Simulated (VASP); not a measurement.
# AlIr (Pm-3m) in VASP: further runs

Runs on AlIr. Level: PBEsol. Tasks: single point.

Program: VASP 6.6.1. These are calculated values, not measurements. Logs are shortened: lines on timing, memory, paths and dates and some standing lists are left out, and cuts for length are marked.

**1. The cell of the first run**

The structure is cubic, space group Pm-3m (No. 221). The conventional cell has a = 2.377 Å, b = 2.377 Å, c = 2.377 Å, α = 90.00°, β = 90.00°, γ = 90.00°. Within 2.7 Å of Al (site symmetry m-3m) lie 8 Ir at 2.06 Å and 6 Al at 2.38 Å. Ir (site symmetry m-3m) has 8 Al at 2.06 Å and 6 Ir at 2.38 Å within 2.7 Å.

**2. Single point, PBEsol**

INCAR reads:

```
SYSTEM = AlIr
ALGO = Normal ; EDIFF = 1E-7
ENCUT = 520 ; GGA = PS
ISIF = 2 ; ISMEAR = -1
LASPH = .True. ; LCHARG = .False.
LREAL = .False. ; LWAVE = .False.
NBANDS = 13 ; NELM = 80
PREC = Accurate ; SIGMA = 0.05
```

KPOINTS reads:

```
k-points
0
Gamma
  12 12 12
  0 0 0
```

POSCAR reads:

```
AlIr
1.0
    2.3767797595      0.0000000000      0.0000000000
    0.0000000000      2.3767797595      0.0000000000
    0.0000000000      0.0000000000      2.3767797595
Al Ir
1 1
Direct
    0.0000000000      0.0000000000      0.0000000000
    0.5000000000      0.5000000000      0.5000000000
```

Potentials or basis: VASP PAW PBE potentials, release 64 (Al, Ir).

Run with:

```sh
cat potpaw_PBE.64/Al/POTCAR potpaw_PBE.64/Ir/POTCAR > POTCAR
mpirun -np 1 vasp_std > vasp.out
```

OUTCAR:

```text
SYSTEM = AlIr
   EDIFF = 1E-7
   ENCUT = 520
   GGA = PS
   ISIF = 2
   ISMEAR = -1
   LASPH = .True.
   LREAL = .False.
   NELM = 80
   PREC = Accurate

 ion  position               nearest neighbor table
   1  0.000  0.000  0.000-   2 2.06   2 2.06   2 2.06   2 2.06   2 2.06   2 2.06   2 2.06   2 2.06

   2  0.500  0.500  0.500-   1 2.06   1 2.06   1 2.06   1 2.06   1 2.06   1 2.06   1 2.06   1 2.06

  LATTYP: Found a simple cubic cell.
 ALAT       =     2.3767797595

  Lattice vectors:

 A1 = (   2.3767797595,   0.0000000000,   0.0000000000)
 A2 = (   0.0000000000,   2.3767797595,   0.0000000000)
 A3 = (   0.0000000000,   0.0000000000,   2.3767797595)

Analysis of symmetry for initial positions (statically):
=====================================================================
 Subroutine PRICEL returns:
 Original cell was already a primitive cell.

 Routine SETGRP: Setting up the symmetry group for a
 simple cubic supercell.

 Subroutine GETGRP returns: Found 48 space group operations
 (whereof 48 operations were pure point group operations)
 out of a pool of 48 trial point group operations.

The static configuration has the point symmetry O_h .

Analysis of symmetry for dynamics (positions and initial velocities):
=====================================================================
 Subroutine PRICEL returns:
 Original cell was already a primitive cell.

 Routine SETGRP: Setting up the symmetry group for a
 simple cubic supercell.

 Subroutine GETGRP returns: Found 48 space group operations
 (whereof 48 operations were pure point group operations)
 out of a pool of 48 trial point group operations.

The dynamic configuration has the point symmetry O_h .

 Subroutine INISYM returns: Found 48 space group operations
 (whereof 48 operations are pure point group operations),
 and found     1 'primitive' translations

----------------------------------------------------------------------------------------

                                     Primitive cell

  volume of cell :      13.4266

  direct lattice vectors                    reciprocal lattice vectors
     2.376779760  0.000000000  0.000000000     0.420737343  0.000000000  0.000000000
     0.000000000  2.376779760  0.000000000     0.000000000  0.420737343  0.000000000
     0.000000000  0.000000000  2.376779760     0.000000000  0.000000000  0.420737343

  length of vectors
     2.376779760  2.376779760  2.376779760     0.420737343  0.420737343  0.420737343

  position of ions in fractional coordinates (direct lattice)
     0.000000000  0.000000000  0.000000000
     0.500000000  0.500000000  0.500000000

  ion indices of the primitive-cell ions
   primitive index   ion index
                 1           1
                 2           2

----------------------------------------------------------------------------------------

 KPOINTS: k-points

Automatic generation of k-mesh.
 Grid dimensions read from file:
 generate k-points for:   12   12   12

 Generating k-lattice:

  Cartesian coordinates                     Fractional coordinates (reciprocal lattice)
     0.035061445  0.000000000  0.000000000     0.083333333  0.000000000  0.000000000
     0.000000000  0.035061445  0.000000000     0.000000000  0.083333333  0.000000000
     0.000000000  0.000000000  0.035061445     0.000000000  0.000000000  0.083333333

  Length of vectors
     0.035061445  0.035061445  0.035061445

  Shift w.r.t. Gamma in fractional coordinates (k-lattice)
     0.000000000  0.000000000  0.000000000

 Subroutine IBZKPT returns following result:
 ===========================================

 Found     84 irreducible k-points:

 Following reciprocal coordinates:
            Coordinates               Weight
  0.000000  0.000000  0.000000      1.000000
  0.083333  0.000000  0.000000      6.000000
  0.166667  0.000000  0.000000      6.000000
  0.250000  0.000000  0.000000      6.000000
  0.333333  0.000000  0.000000      6.000000
  0.416667  0.000000  0.000000      6.000000
[... 16 lines left out ...]
  0.333333  0.333333  0.000000     12.000000
  0.416667  0.333333  0.000000     24.000000
 [... further k-points ...]
   k-points           NKPTS =     84   k-points in BZ     NKDIM =     84   number of bands    NBANDS=     13
   number of dos      NEDOS =    301   number of ions     NIONS =      2
   total plane-waves  NPLWV =   5832
   dimension x,y,z NGX =    18 NGY =   18 NGZ =   18
   dimension x,y,z NGXF=    36 NGYF=   36 NGZF=   36
   ions per type =               1   1
   NGX,Y,Z   is equivalent  to a cutoff of  12.59, 12.59, 12.59 a.u.
   NGXF,Y,Z  is equivalent  to a cutoff of  25.18, 25.18, 25.18 a.u.
 SYSTEM =  AlIr
   PREC   = accura    normal or accurate (medium, high low for compatibility)
   ISTART =      0    job   : 0-new  1-cont  2-samecut
   ICHARG =      2    charge: 1-file 2-atom 10-const
   ISPIN  =      1    spin polarized calculation?
   LNONCOLLINEAR =      F non collinear calculations
   LSORBIT =      F    spin-orbit coupling
   LASPH  =      T    aspherical Exc in radial PAW
   ENCUT  =  520.0 eV  38.22 Ry    6.18 a.u.   4.42  4.42  4.42*2*pi/ulx,y,z
   NELM   =     80;   NELMIN=  2; NELMDL= -5     # of ELM steps
   EDIFF  = 0.1E-06   stopping-criterion for ELM
   LREAL  =      F    real-space projection
   EDIFFG = 0.1E-05   stopping-criterion for IOM
   NSW    =      0    number of steps for IOM
   IBRION =     -1    ionic relax: 0-MD 1-quasi-New 2-CG
   NFREE  =      0    steps in history (QN), initial steepest desc. (CG)
   ISIF   =      2    stress and relaxation
   ISYM   =      2    0-nonsym 1-usesym 2-fastsym
   POTIM  = 0.5000    time-step for ionic-motion
   TEBEG  =    0.0;   TEEND  =   0.0 temperature during run
   PSTRESS=    0.0 pullay stress
   NELECT =      12.0000    total number of electrons
   NUPDOWN=      -1.0000    fix difference up-down
   EMIN   =  10.00;   EMAX   =-10.00  energy-range for DOS
   EFERMI =   0.00;   METHOD = LEGACY
   ISMEAR =    -1;   SIGMA  =   0.05  broadening in eV -4-tet -1-fermi 0-gaus
   EFERMI_NEDOS =   21; number of points for ismear=-14 and -15
   IALGO  =     38    algorithm
   IMIX   =      4    mixing-type and parameters
     AMIX     =   0.40;   BMIX     =  1.00
     AMIX_MAG =   1.60;   BMIX_MAG =  1.00
  volume/ion in A,a.u.               =       6.71        45.30
  Fermi-wavevector in a.u.,A,eV,Ry     =   1.576932  2.979969 33.833806  2.486715
  Thomas-Fermi vector in A             =   2.677691
   LORBIT       =      0    0 simple, 1 ext, 2 COOP (PROOUT), +10 PAW based schemes
   GGA     = PS    functional components
   LHFCALC =     F    Hartree Fock is set to
   AEXX    =    0.0000 exact exchange contribution
   IVDW    =     0    specifies the selected vdW correction
   LEPSILON=     F    determine dielectric tensor
   LRPA    =     F    only Hartree local field effects (RPA)
 non-spin polarized calculation
  energy-cutoff  :      520.00
  volume of cell :       13.43
 maximum number of plane-waves:       380
 NGX is ok and might be reduce to    18
   NGX =  9   NGY =  9   NGZ =  9

 number of electron      12.0000002 magnetization

 Free energy of the ion-electron system (eV)
  ---------------------------------------------------
  ext. energy  EPLUGINS =         0.00000000
  ---------------------------------------------------
  free energy    TOTEN  =         1.97199416 eV

  energy without entropy =        1.97511589  energy(sigma->0) =        1.97355503

 E-fermi :  26.7850     XC(G=0): -16.6295

 val. band max:       26.7806145544   @ k =   0.5000   0.5000   0.3333
 cond. band min:      26.8091835915   @ k =   0.5000   0.4167   0.0833
 fundamental gap:      0.0285690371
 Fermi energy:        26.7850305004

 k-point     1 :       0.0000    0.0000    0.0000
  band No.  band energies     occupation
      1       5.4289      2.00000
      2      10.6213      2.00000
      3      10.6213      2.00000
      4      21.8043      2.00000
      5      21.8043      2.00000
      6      21.8043      2.00000
      7      32.1742      0.00000
      8      32.1742      0.00000
      9      32.1742      0.00000
     10      37.3639      0.00000
     11      37.3639      0.00000
     12      45.8824      0.00000
     13      45.8824      0.00000

 k-point     2 :       0.0833    0.0000    0.0000
  band No.  band energies     occupation
      1       5.7084      2.00000
      2      10.7328      2.00000
      3      10.9163      2.00000
      4      21.3121      2.00000
      5      21.3121      2.00000
      6      21.8676      2.00000
      7      31.3222      0.00000
      8      32.6612      0.00000
      9      32.6612      0.00000
     10      35.9901      0.00000
     11      38.1201      0.00000
     12      46.1944      0.00000
     13      46.1944      0.00000

 k-point     3 :       0.1667    0.0000    0.0000
  band No.  band energies     occupation
      1       6.4541      2.00000
      2      11.0524      2.00000
      3      11.7814      2.00000
      4      20.1721      2.00000
      5      20.1721      2.00000
      6      22.0445      2.00000
      7      29.6858      0.00000
      8      33.3919      0.00000
      9      33.7356      0.00000
     10      33.7356      0.00000
     11      39.5446      0.00000
     12      47.0085      0.00000
     13      47.0085      0.00000
[... 305 lines left out ...]
 k-point    23 :       0.3333    0.3333    0.0000
  band No.  band energies     occupation
      1      10.1854      2.00000
      2      11.6707      2.00000
      3      17.1524      2.00000
      4      17.8012      2.00000
      5      18.1531      2.00000
      6      18.1785      2.00000
      7      27.5249      0.00000
      8      30.7205      0.00000
      9      35.6622      0.00000
     10      40.9416      0.00000
     11      43.7016      0.00000
     12      44.3755      0.00000
     13      44.4612      0.00000

 k-point    24 :       0.4167    0.3333    0.0000
  band No.  band energies     occupation
      1       9.8240      2.00000
      2      11.8618      2.00000
      3      17.4236      2.00000
      4      17.6359      2.00000
      5      18.2447      2.00000
      6      19.2279      2.00000
      7      27.1761      0.00080
      8      31.1762      0.00000
      9      35.6932      0.00000
     10      40.1474      0.00000
     11      42.4111      0.00000
     12      44.6856      0.00000
     13      46.2814      0.00000

 [... further k-points ...]
[... 5 lines left out ...]
  --------------------------------------------------------------------------------------
  -------------------------------------------------------------------------------------
  Total       66.3514591     66.3514591     66.3514591      0.0000000     -0.0000000      0.0000000
  in kB     7917.6124230   7917.6124230   7917.6124230      0.0000000     -0.0000000      0.0000000
  external PRESSURE =    7917.6124230 kB  Pullay stress =       0.0000000 kB

 VOLUME and BASIS-vectors are now :
 -----------------------------------------------------------------------------
  energy-cutoff  :      520.00
  volume of cell :       13.43
      direct lattice vectors                 reciprocal lattice vectors
     2.376779760  0.000000000  0.000000000     0.420737343  0.000000000  0.000000000
     0.000000000  2.376779760  0.000000000     0.000000000  0.420737343  0.000000000
     0.000000000  0.000000000  2.376779760     0.000000000  0.000000000  0.420737343

 POSITION                                       TOTAL-FORCE (eV/Angst)
 -----------------------------------------------------------------------------------
      0.00000      0.00000      0.00000         0.000000      0.000000      0.000000
      1.18839      1.18839      1.18839         0.000000      0.000000      0.000000
 -----------------------------------------------------------------------------------
    total drift:                                0.000000     -0.000000      0.000000

  FREE ENERGIE OF THE ION-ELECTRON SYSTEM (eV)
  ---------------------------------------------------
  free  energy   TOTEN  =         1.9719941632 eV

  energy  without entropy=        1.9751158931  energy(sigma->0) =        1.97355503
```

It took 7.5 s on 1 thread of Intel Xeon 6975P-C, shared host; peak memory 0.13 GiB.

The run converged, but its numbers aren't listed here, since they failed a check.

Caveat: the PAW data sets were made with another functional, which shifts forces and pressure a little; spin-orbit coupling is left out, which moves the levels of the heavy elements.

**3. Single point, PBEsol**

This run uses another cell than the first one, of 10.74 Å³/atom, 1.600 times its volume.

INCAR reads:

```
SYSTEM = AlIr
ALGO = Normal
EDIFF = 1E-6
ENCUT = 520
GGA = PS
ISIF = 2
ISMEAR = -1
LASPH = .TRUE.
LCHARG = .TRUE.
LELF = .TRUE.
LREAL = .FALSE.
LVHAR = .TRUE.
LWAVE = .FALSE.
NBANDS = 13
NELM = 80
PREC = Accurate
SIGMA = 0.05
```

KPOINTS reads:

```
k-points
0
G
  12 12 12
  0 0 0
```

POSCAR reads:

```
AlIr
1.0
    2.7798984707      0.0000000000      0.0000000000
    0.0000000000      2.7798984707      0.0000000000
    0.0000000000      0.0000000000      2.7798984707
Al Ir
1 1
Direct
    0.0000000000      0.0000000000      0.0000000000
    0.5000000000      0.5000000000      0.5000000000
```

Potentials or basis: VASP PAW PBE potentials, release 64 (Al, Ir).

Run with:

```sh
cat potpaw_PBE.64/Al/POTCAR potpaw_PBE.64/Ir/POTCAR > POTCAR
mpirun -np 1 vasp_std > vasp.out
```

Run time: 9.7 s. Hardware: 1 thread of Intel Xeon 6975P-C, shared host; peak memory 0.16 GiB.

The run converged. Its results:

| Property | Result |
| --- | --- |
| Free energy | -14.5930 eV |
| Pressure | 89.7 GPa |
| Band gap on the k mesh | zero (band 6 reaches 16.44 eV, above the bottom of band 7 at 14.45 eV) |

Levels at points of the mesh, in eV from the Fermi level:
| k point | band 2 | band 3 | band 4 | band 5 | band 6 | band 7 | band 8 | band 9 | band 10 | band 11 |
| --- | --- | --- | --- | --- | --- | --- | --- | --- | --- | --- |
| (0.00, 0.00, 0.00) | -8.22 | -8.22 | -2.49 | -2.49 | -2.49 | 4.62 | 4.62 | 4.62 | 10.50 | 10.50 |
| (0.50, 0.00, 0.00) | -8.60 | -7.13 | -5.14 | -5.14 | -2.06 | 0.46 | 4.87 | 9.54 | 9.54 | 12.74 |
| (0.50, 0.50, 0.00) | -7.78 | -4.65 | -4.65 | -4.26 | -4.26 | -0.29 | 3.03 | 7.25 | 10.19 | 13.36 |
| (0.50, 0.50, 0.50) | -9.11 | -9.11 | -0.12 | -0.12 | 1.71 | 1.71 | 1.71 | 1.71 | 8.81 | 9.48 |

Caveat: the PAW data sets were made with another functional, which shifts forces and pressure a little; spin-orbit coupling is left out, which moves the levels of the heavy elements.

(Continued in part 2 of 2.)
